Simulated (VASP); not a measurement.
# MnO2: structure and properties in VASP, part 3 of 8

Wanted: the relaxed cell of MnO2 and its properties. The start is a computed cell from the Materials Project.

VASP 6.6.1, plane waves and PAW; the level of theory is named at each step.

Still holding for the runs below: The magnetic state follows from one typed start and may not be the lowest. Experiment finds antiferromagnetic order in this phase (below 92.7 K, arxiv:2401.02109), so this ferromagnetic run describes another state. The k-mesh is coarse for a metal.

So far. Step 2 (Relaxing cell and atoms (PBE + U)): It ends with a largest force of 0.008 eV/Å and a pressure of 0.14 GPa. Step 3 (Second relaxation): It ends with a largest force of 0.008 eV/Å and a pressure of 0.10 GPa. The volume moved by under 0.01 %: the run met its threshold at the first step.

## 4. Single point with fields (PBE + U)

Level of this step: PBE, DFT+U (Mn d 1 eV), spin-polarised from a ferromagnetic start; plane waves and PAW (Mn_pv, O) (VASP).

The relaxed cell gets a fresh self-consistent run, on a basis set for its own volume, to fix the density and to check the remaining stress.

INCAR reads:

```
SYSTEM = MnO2
PREC = Accurate
ENCUT = 520
EDIFF = 1E-06
NELM = 100
ISMEAR = 0
SIGMA = 0.05
LREAL = .FALSE.
ALGO = Normal
GGA = PE
NBANDS = 34
ISPIN = 2
MAGMOM = 4 4 0 0 0 0
LDAU = .TRUE.
LDAUTYPE = 2
LDAUL = 2 -1
LDAUU = 1 0
LDAUJ = 0 0
LDAUPRINT = 1
LASPH = .TRUE.
LMAXMIX = 4
LORBIT = 11
LWAVE = .FALSE.
LCHARG = .TRUE.
ISIF = 2
LELF = .TRUE.
LVHAR = .TRUE.
```

POSCAR reads:

```
MnO2
1.0
    4.4515689296      0.0000000000      0.0000000000
    0.0000000000      4.4515689296      0.0000000000
    0.0000000000      0.0000000000      2.8954388431
Mn O
2 4
Direct
    0.5000000000      0.5000000000      0.5000000000
    0.0000000000      0.0000000000      0.0000000000
    0.8055697410      0.1944302590      0.5000000000
    0.6944302590      0.6944302590      0.0000000000
    0.1944302590      0.8055697410      0.5000000000
    0.3055697410      0.3055697410      0.0000000000
```

KPOINTS reads:

```
Automatic mesh
0
Gamma
5 5 7
0 0 0
```

Potentials, in the order of the species: Mn_pv and O (PBE family, release 64).

Launch:

```
$ mpirun -np 2 vasp_std
```

The log of the run:

```text
[banner, memory and clock lines left out]
running    2 mpi-ranks, on    1 nodes
 distrk:  each k-point on    2 cores,    1 groups
 distr:  one band on    1 cores,    2 groups

 POSCAR found type information on POSCAR MnO
 POSCAR found :  2 types and       6 ions
 LDA part: xc-table for (Slater+PW92), standard interpolation
 POSCAR, INCAR and KPOINTS ok, starting setup
 FFT: planning ... GRIDC
 FFT: planning ... GRID_SOFT
 FFT: planning ... GRID
 WAVECAR not read
 entering main loop
       N       E                     dE             d eps       ncg     rms          rms(c)
[... 1 cycle as in an earlier step ...]
DAV:   2    -0.171800526850E+01   -0.63552E+03   -0.57970E+03  3646   0.512E+02
DAV:   3    -0.610258140057E+02   -0.59308E+02   -0.58424E+02  3408   0.168E+02
DAV:   4    -0.621942088839E+02   -0.11684E+01   -0.11654E+01  3500   0.250E+01
DAV:   5    -0.622089018163E+02   -0.14693E-01   -0.14685E-01  3494   0.294E+00    0.433E+01
DAV:   6    -0.561265226618E+02    0.60824E+01   -0.10664E+02  3758   0.104E+02    0.543E+01
DAV:   7    -0.487663113122E+02    0.73602E+01   -0.68408E+01  3428   0.106E+02    0.213E+01
[... 1 cycle as in an earlier step ...]
DAV:   9    -0.462602273015E+02    0.79098E+00   -0.16469E+00  4264   0.163E+01    0.388E+00
DAV:  10    -0.462839617995E+02   -0.23734E-01   -0.33078E-01  3418   0.396E+00    0.223E+00
DAV:  11    -0.462781126916E+02    0.58491E-02   -0.39597E-02  3450   0.181E+00    0.850E-01
DAV:  12    -0.462786944771E+02   -0.58179E-03   -0.53695E-03  3516   0.611E-01    0.408E-01
DAV:  13    -0.462777848290E+02    0.90965E-03   -0.97939E-04  3466   0.429E-01    0.178E-01
DAV:  14    -0.462776280860E+02    0.15674E-03   -0.12078E-03  3428   0.419E-01    0.411E-02
DAV:  15    -0.462776497998E+02   -0.21714E-04   -0.12534E-04  3390   0.749E-02    0.399E-02
DAV:  16    -0.462776455546E+02    0.42452E-05   -0.10894E-05  3422   0.369E-02    0.144E-02
DAV:  17    -0.462776446843E+02    0.87027E-06   -0.23046E-06  2250   0.180E-02
   1 F= -.46277645E+02 E0= -.46277471E+02  d E =-.347714E-03  mag=     6.0022
```

The job ended after 74 s (2 MPI ranks of AMD EPYC 7R43, shared host; peak memory 0.28 GiB).

OUTCAR, selected parts (step 4):

```text
 Found     24 irreducible k-points:

   NELECT =      50.0000    total number of electrons

atom =   1  type =  1  l = 2

 onsite density matrix

spin component  1

  0.6041  0.0000 -0.1970  0.0000  0.0000
  0.0000  0.7133  0.0000 -0.2385  0.0000
 -0.1970  0.0000  0.8232  0.0000  0.0000
  0.0000 -0.2385  0.0000  0.7133  0.0000
  0.0000  0.0000  0.0000  0.0000  0.9634

spin component  2

  0.2524  0.0000  0.1037  0.0000  0.0000
  0.0000  0.2507  0.0000  0.1056  0.0000
  0.1037  0.0000  0.1540  0.0000 -0.0000
  0.0000  0.1056  0.0000  0.2507  0.0000
  0.0000  0.0000 -0.0000  0.0000  0.1550

 occupancies and eigenvectors

  o =  0.0885  v =  0.0000  0.0000  0.0000  0.0000  0.0000 -0.5344 -0.0000  0.8452  0.0000  0.0000      0.0000  0.0000  0.0000  0.0000  0.0000  0.0000  0.0000  0.0000  0.0000  0.0000
  o =  0.1451  v =  0.0000  0.0000  0.0000  0.0000  0.0000  0.0000  0.7071  0.0000 -0.7071  0.0000      0.0000  0.0000  0.0000  0.0000  0.0000  0.0000  0.0000  0.0000  0.0000  0.0000
  o =  0.1550  v =  0.0000  0.0000  0.0000  0.0000  0.0000 -0.0000  0.0000  0.0000  0.0000 -1.0000      0.0000  0.0000  0.0000  0.0000  0.0000  0.0000  0.0000  0.0000  0.0000  0.0000
  o =  0.3180  v =  0.0000  0.0000  0.0000  0.0000  0.0000 -0.8452 -0.0000 -0.5344  0.0000  0.0000      0.0000  0.0000  0.0000  0.0000  0.0000  0.0000  0.0000  0.0000  0.0000  0.0000
  o =  0.3563  v =  0.0000  0.0000  0.0000  0.0000  0.0000  0.0000  0.7071  0.0000  0.7071  0.0000      0.0000  0.0000  0.0000  0.0000  0.0000  0.0000  0.0000  0.0000  0.0000  0.0000
  o =  0.4747  v =  0.0000 -0.7071  0.0000 -0.7071 -0.0000  0.0000  0.0000  0.0000  0.0000  0.0000      0.0000  0.0000  0.0000  0.0000  0.0000  0.0000  0.0000  0.0000  0.0000  0.0000
  o =  0.4882  v = -0.8620  0.0000 -0.5069  0.0000  0.0000  0.0000  0.0000  0.0000  0.0000  0.0000      0.0000  0.0000  0.0000  0.0000  0.0000  0.0000  0.0000  0.0000  0.0000  0.0000
  o =  0.9390  v = -0.5069  0.0000  0.8620  0.0000 -0.0000  0.0000  0.0000  0.0000  0.0000  0.0000      0.0000  0.0000  0.0000  0.0000  0.0000  0.0000  0.0000  0.0000  0.0000  0.0000
  o =  0.9518  v =  0.0000 -0.7071  0.0000  0.7071 -0.0000  0.0000  0.0000  0.0000  0.0000  0.0000      0.0000  0.0000  0.0000  0.0000  0.0000  0.0000  0.0000  0.0000  0.0000  0.0000
  o =  0.9634  v =  0.0000  0.0000 -0.0000  0.0000 -1.0000  0.0000  0.0000  0.0000  0.0000  0.0000      0.0000  0.0000  0.0000  0.0000  0.0000  0.0000  0.0000  0.0000  0.0000  0.0000

atom =   2  type =  1  l = 2

 onsite density matrix

spin component  1

  0.6041  0.0000  0.1970  0.0000  0.0000
  0.0000  0.7133  0.0000  0.2385  0.0000
  0.1970  0.0000  0.8232  0.0000  0.0000
  0.0000  0.2385  0.0000  0.7133  0.0000
  0.0000  0.0000  0.0000  0.0000  0.9634

spin component  2

  0.2524  0.0000 -0.1037  0.0000  0.0000
  0.0000  0.2507  0.0000 -0.1056  0.0000
 -0.1037  0.0000  0.1540  0.0000 -0.0000
  0.0000 -0.1056  0.0000  0.2507  0.0000
  0.0000  0.0000 -0.0000  0.0000  0.1550

 occupancies and eigenvectors

  o =  0.0885  v =  0.0000  0.0000  0.0000  0.0000  0.0000 -0.5344  0.0000 -0.8452  0.0000  0.0000      0.0000  0.0000  0.0000  0.0000  0.0000  0.0000  0.0000  0.0000  0.0000  0.0000
  o =  0.1451  v =  0.0000  0.0000  0.0000  0.0000  0.0000  0.0000 -0.7071  0.0000 -0.7071 -0.0000      0.0000  0.0000  0.0000  0.0000  0.0000  0.0000  0.0000  0.0000  0.0000  0.0000
  o =  0.1550  v =  0.0000  0.0000  0.0000  0.0000  0.0000  0.0000 -0.0000  0.0000  0.0000  1.0000      0.0000  0.0000  0.0000  0.0000  0.0000  0.0000  0.0000  0.0000  0.0000  0.0000
  o =  0.3180  v =  0.0000  0.0000  0.0000  0.0000  0.0000 -0.8452  0.0000  0.5344  0.0000 -0.0000      0.0000  0.0000  0.0000  0.0000  0.0000  0.0000  0.0000  0.0000  0.0000  0.0000
  o =  0.3563  v =  0.0000  0.0000  0.0000  0.0000  0.0000  0.0000  0.7071  0.0000 -0.7071  0.0000      0.0000  0.0000  0.0000  0.0000  0.0000  0.0000  0.0000  0.0000  0.0000  0.0000
  o =  0.4747  v =  0.0000  0.7071  0.0000 -0.7071  0.0000  0.0000  0.0000  0.0000  0.0000  0.0000      0.0000  0.0000  0.0000  0.0000  0.0000  0.0000  0.0000  0.0000  0.0000  0.0000
  o =  0.4882  v =  0.8620 -0.0000 -0.5069  0.0000  0.0000  0.0000  0.0000  0.0000  0.0000  0.0000      0.0000  0.0000  0.0000  0.0000  0.0000  0.0000  0.0000  0.0000  0.0000  0.0000
  o =  0.9390  v =  0.5069  0.0000  0.8620  0.0000 -0.0000  0.0000  0.0000  0.0000  0.0000  0.0000      0.0000  0.0000  0.0000  0.0000  0.0000  0.0000  0.0000  0.0000  0.0000  0.0000
  o =  0.9518  v =  0.0000 -0.7071  0.0000 -0.7071 -0.0000  0.0000  0.0000  0.0000  0.0000  0.0000      0.0000  0.0000  0.0000  0.0000  0.0000  0.0000  0.0000  0.0000  0.0000  0.0000
  o =  0.9634  v =  0.0000 -0.0000  0.0000  0.0000  1.0000  0.0000  0.0000  0.0000  0.0000  0.0000      0.0000  0.0000  0.0000  0.0000  0.0000  0.0000  0.0000  0.0000  0.0000  0.0000

 E-fermi :   4.7655

  Total        0.0399610      0.0399610      0.0239870      0.0000000      0.0000000      0.0000000
  in kB        1.1158526      1.1158526      0.6698021      0.0000000      0.0000000      0.0000000
  external PRESSURE =       0.9671691 kB  Pullay stress =       0.0000000 kB

 POSITION                                       TOTAL-FORCE (eV/Angst)
 -----------------------------------------------------------------------------------
      2.22578      2.22578      1.44772         0.000000     -0.000000     -0.000000
      0.00000      0.00000      0.00000         0.000000     -0.000000     -0.000000
      3.58605      0.86552      1.44772        -0.005549      0.005549     -0.000000
      3.09130      3.09130      0.00000         0.005549      0.005549      0.000000
      0.86552      3.58605      1.44772         0.005549     -0.005549     -0.000000
      1.36026      1.36026      0.00000        -0.005549     -0.005549     -0.000000
 -----------------------------------------------------------------------------------
    total drift:                                0.000000      0.000000      0.000000

[... 26 parts as in an earlier step ...]
```

With spin, VASP writes an ELF for each channel.

Numbers from this step:

| Quantity | Value |
| --- | --- |
| SCF cycles | 17 |

Valence electrons inside each PAW sphere by angular momentum. Sphere charges, by row:

```tsv
atom	s (e)	p (e)	d (e)	tot (e)
Mn1	0.342	6.443	4.847	11.63
Mn2	0.342	6.443	4.847	11.63
O3	1.568	3.454	0	5.021
O4	1.568	3.454	0	5.021
O5	1.568	3.454	0	5.021
O6	1.568	3.454	0	5.021
```

Spin density in the ab plane at fractional z = 0.000, with atoms of Mn and O within 0.2 Å of it.

Ten even steps from '0' (-0.1 e/Å³) to '9' (4.3 e/Å³), each cell a mean:
```
74100000000015
32000000000001
00000000000000
00000000000000
00000000000000
00000000000000
00000000000000
00000000000000
00000000000000
00000000000000
00000000000000
10000000000001
52000000000024
95100000000037
```
Columns run along a (4.5 Å), rows up along b (4.5 Å). Atoms in or near the plane, at fractional coordinates: Mn at (0.00, 0.00), O at (0.69, 0.69), O at (0.31, 0.31).

Valence density in the ab plane at fractional z = 0.000, with atoms of Mn and O within 0.2 Å of it. It is the smooth field of the valence electrons, not physical close to the nuclei.

Ten even steps from '0' (0 e/Å³) to '9' (15 e/Å³), each cell a mean:
```
74100000000026
21000000000002
00000000011000
00000000144100
00000000134100
00000000011000
00000000000000
00001000000000
00023200000000
00034310000000
00023200000000
10000000000001
63000000000014
96100000000027
```
Columns run along a (4.5 Å), rows up along b (4.5 Å). Atoms in or near the plane, at fractional coordinates: Mn at (0.00, 0.00), O at (0.69, 0.69), O at (0.31, 0.31).

Electrostatic potential energy in the ab plane at fractional z = 0.000, with atoms of Mn and O within 0.2 Å of it. With pseudopotentials it is smooth inside the atoms' cores, unlike the true potential.

Ten even steps from '0' (-53 eV) to '9' (6 eV), each cell a mean:
```
01489999999630
23689999988753
67899999733676
99999998300389
99999998300389
99999998733799
99999998888999
99976789999999
99820179999999
99700069999999
78720279999988
34777899999864
02489999999731
00379999999620
```
Columns run along a (4.5 Å; values clipped at the 3rd and 97th percentile), rows up along b (4.5 Å). Atoms in or near the plane, at fractional coordinates: Mn at (0.00, 0.00), O at (0.69, 0.69), O at (0.31, 0.31).

In this run the pressure is 0.10 GPa, small enough to go on.

(Part 3 of 8 ends here.)

[Lines on the potential files, build, host, timing and source positions are cut from VASP's logs without a mark.]

[Logs are printed without paths, hosts, clocks, repeated set-up lines and the standing remarks that a program may print on its own settings, such as how far it seeks lower states.]

[Hosts, paths, dates, database ids (printed as entryN), source tags and the programs' standing remarks are cut or masked in the printed files.]

[A measured line is paired with the nearest computed mode of its activity, which favours agreement.]

[In band tables of VASP the shares of atoms and orbitals are scaled to a sum of 1 inside the atoms' spheres.]
